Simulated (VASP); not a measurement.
# FeCu2SiSe4 (I-42m) in VASP: notebook

The runs below take FeCu2SiSe4 through single point, with LDA.

Program: VASP 6.6.1. These are calculated values, not measurements. Logs are shortened: lines on timing, memory, paths and dates and some standing lists are left out, and cuts for length are marked.

### Step 1. Starting point

Symmetry: I-42m, No. 121, tetragonal system. The conventional cell has a = 5.587 Å, b = 5.587 Å, c = 11.039 Å, α = 90.00°, β = 90.00°, γ = 90.00°. Around Se (site symmetry m) lie 1 Si at 2.35 Å and 2 Cu at 2.42 Å and 1 Fe at 2.45 Å. Cu (site symmetry -4) has 4 Se at 2.42 Å as nearest neighbours. Fe (site symmetry -42m) is surrounded by 4 Se at 2.45 Å. Around Si (site symmetry -42m) lie 4 Se at 2.35 Å.

The cell comes from a database or a generator and needn't be the stable form of this composition.

### Step 2. Single point, LDA, collinear spin, ferromagnetic start

INCAR

```
PREC = Accurate
ENCUT = 520
EDIFF = 1E-6
ISMEAR = 0
SIGMA = 0.02
LREAL = False
LASPH = True
NELM = 120
ALGO = Normal
ISIF = 2
LWAVE = False
LCHARG = False
ISPIN = 2
MAGMOM = 0 0 0 0 0.6 0.6 3 0
LORBIT = 11
LMAXMIX = 4
GGA = CA
NBANDS = 52
```

KPOINTS

```
Automatic mesh
0
Gamma
  7 7 7
```

POSCAR

```
FeCu2SiSe4
6.7878
   -0.411551165326      0.411551165326      0.813171277881
    0.411551165326     -0.411551165326      0.813171277881
    0.411551165326      0.411551165326     -0.813171277881
Se Cu Fe Si
4 2 1 1
Direct
    0.1337430000      0.1337430000      0.5148580000
    0.6188850000      0.6188850000      0.4851420000
    0.3811150000      0.8662570000      0.0000000000
    0.8662570000      0.3811150000      0.0000000000
    0.7500000000      0.2500000000      0.5000000000
    0.2500000000      0.7500000000      0.5000000000
    0.0000000000      0.0000000000      0.0000000000
    0.5000000000      0.5000000000      0.0000000000
```

Potentials or basis: VASP PAW LDA potentials, release 64 (Se, Cu_pv, Fe_pv, Si).

The run is started by

```bash
cat potpaw_LDA.64/Se/POTCAR potpaw_LDA.64/Cu_pv/POTCAR potpaw_LDA.64/Fe_pv/POTCAR potpaw_LDA.64/Si/POTCAR > POTCAR
mpirun -np 1 vasp_std > vasp.out
```

OUTCAR:

```text
PREC = Accurate
   ENCUT = 520
   EDIFF = 1E-6
   ISMEAR = 0
   LREAL = False
   LASPH = True
   NELM = 120
   ISIF = 2
   ISPIN = 2
   LORBIT = 11
   GGA = CA

 ion  position               nearest neighbor table
   1  0.134  0.134  0.515-   8 2.35   6 2.42   5 2.42   7 2.45
   2  0.619  0.619  0.485-   8 2.35   6 2.42   5 2.42   7 2.45
   3  0.381  0.866  0.000-   8 2.35   5 2.42   6 2.42   7 2.45
   4  0.866  0.381  0.000-   8 2.35   6 2.42   5 2.42   7 2.45
   5  0.750  0.250  0.500-   2 2.42   4 2.42   3 2.42   1 2.42
   6  0.250  0.750  0.500-   2 2.42   3 2.42   4 2.42   1 2.42
   7  0.000  0.000  0.000-   1 2.45   2 2.45   4 2.45   3 2.45
   8  0.500  0.500  0.000-   1 2.35   3 2.35   4 2.35   2 2.35

  LATTYP: Found a body centered tetragonal cell.
 ALAT       =     5.5870540000
 C/A-ratio  =     1.9758692148

  Lattice vectors:

 A1 = (  -2.7935270000,   2.7935270000,   5.5196440000)
 A2 = (   2.7935270000,  -2.7935270000,   5.5196440000)
 A3 = (   2.7935270000,   2.7935270000,  -5.5196440000)

Analysis of symmetry for initial positions (statically):
=====================================================================
 Subroutine PRICEL returns:
 Original cell was already a primitive cell.

 Routine SETGRP: Setting up the symmetry group for a
 body centered tetragonal supercell.

 Subroutine GETGRP returns: Found  8 space group operations
 (whereof  8 operations were pure point group operations)
 out of a pool of 16 trial point group operations.

The static configuration has the point symmetry D_2d.

Analysis of symmetry for dynamics (positions and initial velocities):
=====================================================================
 Subroutine PRICEL returns:
 Original cell was already a primitive cell.

 Routine SETGRP: Setting up the symmetry group for a
 body centered tetragonal supercell.

 Subroutine GETGRP returns: Found  8 space group operations
 (whereof  8 operations were pure point group operations)
 out of a pool of 16 trial point group operations.

The dynamic configuration has the point symmetry D_2d.

Analysis of structural, dynamic, and magnetic symmetry:
=====================================================================
 Subroutine PRICEL returns:
 Original cell was already a primitive cell.

 Routine SETGRP: Setting up the symmetry group for a
 body centered tetragonal supercell.

 Subroutine GETGRP returns: Found  8 space group operations
 (whereof  8 operations were pure point group operations)
 out of a pool of 16 trial point group operations.

The overall configuration has the point symmetry D_2d.

 Subroutine INISYM returns: Found  8 space group operations
 (whereof  8 operations are pure point group operations),
 and found     1 'primitive' translations

----------------------------------------------------------------------------------------

                                     Primitive cell

  volume of cell :     172.2966

  direct lattice vectors                    reciprocal lattice vectors
    -2.793527000  2.793527000  5.519644000     0.000000000  0.178985204  0.090585552
     2.793527000 -2.793527000  5.519644000     0.178985204  0.000000000  0.090585552
     2.793527000  2.793527000 -5.519644000     0.178985204  0.178985204  0.000000000

  length of vectors
     6.787787275  6.787787275  6.787787275     0.200602706  0.200602706  0.253123303

  position of ions in fractional coordinates (direct lattice)
     0.133743000  0.133743000  0.514858000
     0.618885000  0.618885000  0.485142000
     0.381115000  0.866257000  0.000000000
     0.866257000  0.381115000  0.000000000
     0.750000000  0.250000000  0.500000000
     0.250000000  0.750000000  0.500000000
     0.000000000  0.000000000  0.000000000
     0.500000000  0.500000000  0.000000000

  ion indices of the primitive-cell ions
   primitive index   ion index
                 1           1
                 2           2
                 3           3
                 4           4
                 5           5
                 6           6
                 7           7
                 8           8

----------------------------------------------------------------------------------------

 KPOINTS: Automatic mesh

Automatic generation of k-mesh.
 Grid dimensions read from file:
 generate k-points for:    7    7    7

 Generating k-lattice:

  Cartesian coordinates                     Fractional coordinates (reciprocal lattice)
     0.000000000  0.025569315  0.012940793     0.142857143  0.000000000  0.000000000
     0.025569315  0.000000000  0.012940793     0.000000000  0.142857143  0.000000000
     0.025569315  0.025569315  0.000000000     0.000000000  0.000000000  0.142857143

  Length of vectors
     0.028657529  0.028657529  0.036160472

  Shift w.r.t. Gamma in fractional coordinates (k-lattice)
     0.000000000  0.000000000  0.000000000

 Subroutine IBZKPT returns following result:
 ===========================================

 Found     40 irreducible k-points:

 Following reciprocal coordinates:
            Coordinates               Weight
  0.000000  0.000000  0.000000      1.000000
  0.142857  0.000000 -0.000000      8.000000
  0.285714 -0.000000  0.000000      8.000000
  0.428571  0.000000  0.000000      8.000000
  0.142857  0.142857 -0.000000      8.000000
  0.285714  0.142857  0.000000     16.000000
[... 16 lines left out ...]
 -0.142857  0.285714  0.142857      8.000000
 -0.428571  0.428571  0.142857      8.000000
 [... further k-points ...]
   k-points           NKPTS =     40   k-points in BZ     NKDIM =     40   number of bands    NBANDS=     52
   number of dos      NEDOS =    301   number of ions     NIONS =      8
   total plane-waves  NPLWV = 125000
   dimension x,y,z NGX =    50 NGY =   50 NGZ =   50
   dimension x,y,z NGXF=   100 NGYF=  100 NGZF=  100
   ions per type =               4   2   1   1
   NGX,Y,Z   is equivalent  to a cutoff of  12.25, 12.25, 12.25 a.u.
   NGXF,Y,Z  is equivalent  to a cutoff of  24.49, 24.49, 24.49 a.u.
 SYSTEM =  unknown system
   PREC   = accura    normal or accurate (medium, high low for compatibility)
   ISTART =      0    job   : 0-new  1-cont  2-samecut
   ICHARG =      2    charge: 1-file 2-atom 10-const
   ISPIN  =      2    spin polarized calculation?
   LNONCOLLINEAR =      F non collinear calculations
   LSORBIT =      F    spin-orbit coupling
   LASPH  =      T    aspherical Exc in radial PAW
   ENCUT  =  520.0 eV  38.22 Ry    6.18 a.u.  12.62 12.62 12.62*2*pi/ulx,y,z
   NELM   =    120;   NELMIN=  2; NELMDL= -5     # of ELM steps
   EDIFF  = 0.1E-05   stopping-criterion for ELM
   LREAL  =      F    real-space projection
   EDIFFG = 0.1E-04   stopping-criterion for IOM
   NSW    =      0    number of steps for IOM
   IBRION =     -1    ionic relax: 0-MD 1-quasi-New 2-CG
   NFREE  =      0    steps in history (QN), initial steepest desc. (CG)
   ISIF   =      2    stress and relaxation
   ISYM   =      2    0-nonsym 1-usesym 2-fastsym
   POTIM  = 0.5000    time-step for ionic-motion
   TEBEG  =    0.0;   TEEND  =   0.0 temperature during run
   PSTRESS=    0.0 pullay stress
   NELECT =      76.0000    total number of electrons
   NUPDOWN=      -1.0000    fix difference up-down
   EMIN   =  10.00;   EMAX   =-10.00  energy-range for DOS
   EFERMI =   0.00;   METHOD = LEGACY
   ISMEAR =     0;   SIGMA  =   0.02  broadening in eV -4-tet -1-fermi 0-gaus
   EFERMI_NEDOS =   21; number of points for ismear=-14 and -15
   IALGO  =     38    algorithm
   IMIX   =      4    mixing-type and parameters
     AMIX     =   0.40;   BMIX     =  1.00
     AMIX_MAG =   1.60;   BMIX_MAG =  1.00
  volume/ion in A,a.u.               =      21.54       145.34
  Fermi-wavevector in a.u.,A,eV,Ry     =   1.246198  2.354973 21.129981  1.553010
  Thomas-Fermi vector in A             =   2.380386
   LORBIT       =     11    0 simple, 1 ext, 2 COOP (PROOUT), +10 PAW based schemes
   GGA     = CA    functional components
   LHFCALC =     F    Hartree Fock is set to
   AEXX    =    0.0000 exact exchange contribution
   IVDW    =     0    specifies the selected vdW correction
   LEPSILON=     F    determine dielectric tensor
   LRPA    =     F    only Hartree local field effects (RPA)
 spin polarized calculation
 Gauss-broadening in eV      SIGMA  =   0.02
  energy-cutoff  :      520.00
  volume of cell :      172.30
 maximum number of plane-waves:      4663
   NGX = 25   NGY = 25   NGZ = 25

 number of electron      75.9999970 magnetization       3.9459392

 Free energy of the ion-electron system (eV)
  ---------------------------------------------------
  ext. energy  EPLUGINS =         0.00000000
  ---------------------------------------------------
  free energy    TOTEN  =       -42.56945977 eV

  energy without entropy =      -42.56834674  energy(sigma->0) =      -42.56890326

 E-fermi :   4.0047     XC(G=0):  -9.9690

 val. band max:        4.0033521987   @ k =  -0.2857   0.2857   0.2857
 cond. band min:       4.0257895933   @ k =  -0.4286   0.4286   0.2857
 fundamental gap:      0.0224373947
 Fermi energy:         4.0046549535

 spin component 1

 k-point     1 :       0.0000    0.0000    0.0000
  band No.  band energies     occupation
      1     -64.9630      1.00000
      2     -64.9630      1.00000
      3     -64.9628      1.00000
      4     -64.9628      1.00000
      5     -64.9237      1.00000
      6     -64.9236      1.00000
[... 42 lines left out ...]
     49       9.0663      0.00000
     50      10.1736      0.00000

 k-point     2 :       0.1429    0.0000   -0.0000
  band No.  band energies     occupation
      1     -64.9630      1.00000
      2     -64.9629      1.00000
      3     -64.9629      1.00000
      4     -64.9629      1.00000
      5     -64.9237      1.00000
      6     -64.9237      1.00000
[... 1158 lines left out ...]
 k-point    24 :      -0.4286    0.4286    0.1429
  band No.  band energies     occupation
      1     -64.9629      1.00000
      2     -64.9629      1.00000
      3     -64.9627      1.00000
      4     -64.9627      1.00000
      5     -64.9236      1.00000
      6     -64.9236      1.00000
[... 42 lines left out ...]
     49       9.7314      0.00000
     50       9.9286      0.00000

 [... further k-points ...]

 spin component 2

 k-point     1 :       0.0000    0.0000    0.0000
  band No.  band energies     occupation
      1     -64.8732      1.00000
      2     -64.8732      1.00000
      3     -64.8730      1.00000
      4     -64.8730      1.00000
      5     -64.8341      1.00000
      6     -64.8339      1.00000
[... 42 lines left out ...]
     49       9.3275      0.00000
     50      10.2467      0.00000

 k-point     2 :       0.1429    0.0000   -0.0000
  band No.  band energies     occupation
      1     -64.8732      1.00000
      2     -64.8731      1.00000
      3     -64.8731      1.00000
      4     -64.8731      1.00000
      5     -64.8341      1.00000
      6     -64.8341      1.00000
[... 1158 lines left out ...]
 k-point    24 :      -0.4286    0.4286    0.1429
  band No.  band energies     occupation
      1     -64.8731      1.00000
      2     -64.8731      1.00000
      3     -64.8729      1.00000
      4     -64.8729      1.00000
      5     -64.8340      1.00000
      6     -64.8340      1.00000
[... 42 lines left out ...]
     49       9.8868      0.00000
     50      10.1702      0.00000

 [... further k-points ...]

 [bands above 50 left out]

------------------------ aborting loop because EDIFF is reached ----------------------------------------

  FORCE on cell =-STRESS in cart. coord.  units (eV):
  Direction    XX          YY          ZZ          XY          YZ          ZX
  --------------------------------------------------------------------------------------
  -------------------------------------------------------------------------------------
  Total       -6.6179333     -6.6179333     -6.4496859      0.0000000      0.0000000      0.0000000
  in kB      -61.5398117    -61.5398117    -59.9752883      0.0000000      0.0000000      0.0000000
  external PRESSURE =     -61.0183039 kB  Pullay stress =       0.0000000 kB

 VOLUME and BASIS-vectors are now :
 -----------------------------------------------------------------------------
  energy-cutoff  :      520.00
  volume of cell :      172.30
      direct lattice vectors                 reciprocal lattice vectors
    -2.793527000  2.793527000  5.519644000     0.000000000  0.178985204  0.090585552
     2.793527000 -2.793527000  5.519644000     0.178985204  0.000000000  0.090585552
     2.793527000  2.793527000 -5.519644000     0.178985204  0.178985204  0.000000000

 POSITION                                       TOTAL-FORCE (eV/Angst)
 -----------------------------------------------------------------------------------
      1.43827      1.43827     -1.36541        -0.143913     -0.143913     -0.058340
      1.35526      1.35526      4.15424         0.143913      0.143913     -0.058340
      1.35526     -1.35526      6.88505         0.143913     -0.143913      0.058340
     -1.35526      1.35526      6.88505        -0.143913      0.143913      0.058340
      0.00000      2.79353      2.75982        -0.000000     -0.000000      0.000000
      2.79353      0.00000      2.75982        -0.000000     -0.000000      0.000000
      0.00000      0.00000      0.00000        -0.000000      0.000000      0.000000
      0.00000      0.00000      5.51964        -0.000000      0.000000      0.000000
 -----------------------------------------------------------------------------------
    total drift:                                0.000002      0.000002     -0.000002

  FREE ENERGIE OF THE ION-ELECTRON SYSTEM (eV)
  ---------------------------------------------------
  free  energy   TOTEN  =       -42.5694597671 eV

  energy  without entropy=      -42.5683467437  energy(sigma->0) =      -42.56890326

 total charge

# of ion       s       p       d       tot
------------------------------------------
    1        1.448   2.369   0.057   3.874
    2        1.448   2.369   0.057   3.874
    3        1.448   2.369   0.057   3.874
    4        1.448   2.369   0.057   3.874
    5        0.249   6.162   8.959  15.370
    6        0.249   6.162   8.959  15.370
    7        0.291   6.240   6.049  12.579
    8        0.775   0.772   0.000   1.547
--------------------------------------------------
tot          7.355  28.812  24.195  60.361

 magnetization (x)

# of ion       s       p       d       tot
------------------------------------------
    1        0.005   0.061   0.003   0.070
    2        0.005   0.061   0.003   0.070
    3        0.005   0.061   0.003   0.070
    4        0.005   0.061   0.003   0.070
    5        0.005   0.008   0.074   0.087
    6        0.005   0.008   0.074   0.087
    7        0.020   0.045   2.995   3.060
    8       -0.006   0.011   0.000   0.005
--------------------------------------------------
tot          0.046   0.317   3.156   3.520
```

Run time: 26 min. Hardware: 1 thread of Intel Xeon Platinum 8488C (Sapphire Rapids), shared host; peak memory 0.65 GiB.

Results:

```yaml
Free_energy: -42.5695 eV
Pressure: -6.1 GPa
Largest_force: 0.212 eV/Å
Band_gap_on_the_k_mesh: none (metal or under the smearing width)
Net_moment: 3.95 μB per cell
Site_moments: Se +0.07; Cu +0.09; Fe +3.06; Si +0.01 μB
Valence_electrons_inside_the_program's_atomic_spheres: Se 3.87; Cu 15.37; Fe 12.58; Si 1.55
```

Forces in eV/Å, atoms in the order of the input:
```
Se  -0.144 -0.144 -0.058
Se   0.144  0.144 -0.058
Se   0.144 -0.144  0.058
Se  -0.144  0.144  0.058
Cu   0.000  0.000  0.000
Cu   0.000  0.000  0.000
Fe   0.000  0.000  0.000
Si   0.000  0.000  0.000
```

Stress tensor (GPa, compression positive):
```
-6.15  0.00  0.00
 0.00 -6.15  0.00
 0.00  0.00 -6.00
```

Levels at points of the mesh, in eV from the Fermi level:
Spin up:
| k point | band 37 | band 38 | band 39 | band 40 | band 41 | band 42 | band 43 | band 44 |
| --- | --- | --- | --- | --- | --- | --- | --- | --- |
| (0.00, 0.00, 0.00) | -1.76 | 0.03 | 0.08 | 0.08 | 0.57 | 1.74 | 3.00 | 3.50 |
Spin down:
```
           k point  band 32  band 33  band 34  band 35  band 36  band 37  band 38  band 39  band 40  band 41
(0.00, 0.00, 0.00)    -2.00    -1.21    -0.64    -0.64    -0.47     0.25     0.90     1.05     1.05     1.12
```

Caveat: only a ferromagnetic start was run, and an antiferromagnetic order may lie lower in energy. With open d or f shells a metallic result of LDA can be an artefact of self-interaction; +U or a hybrid may open a gap.

(Continued in part 2 of 2.)
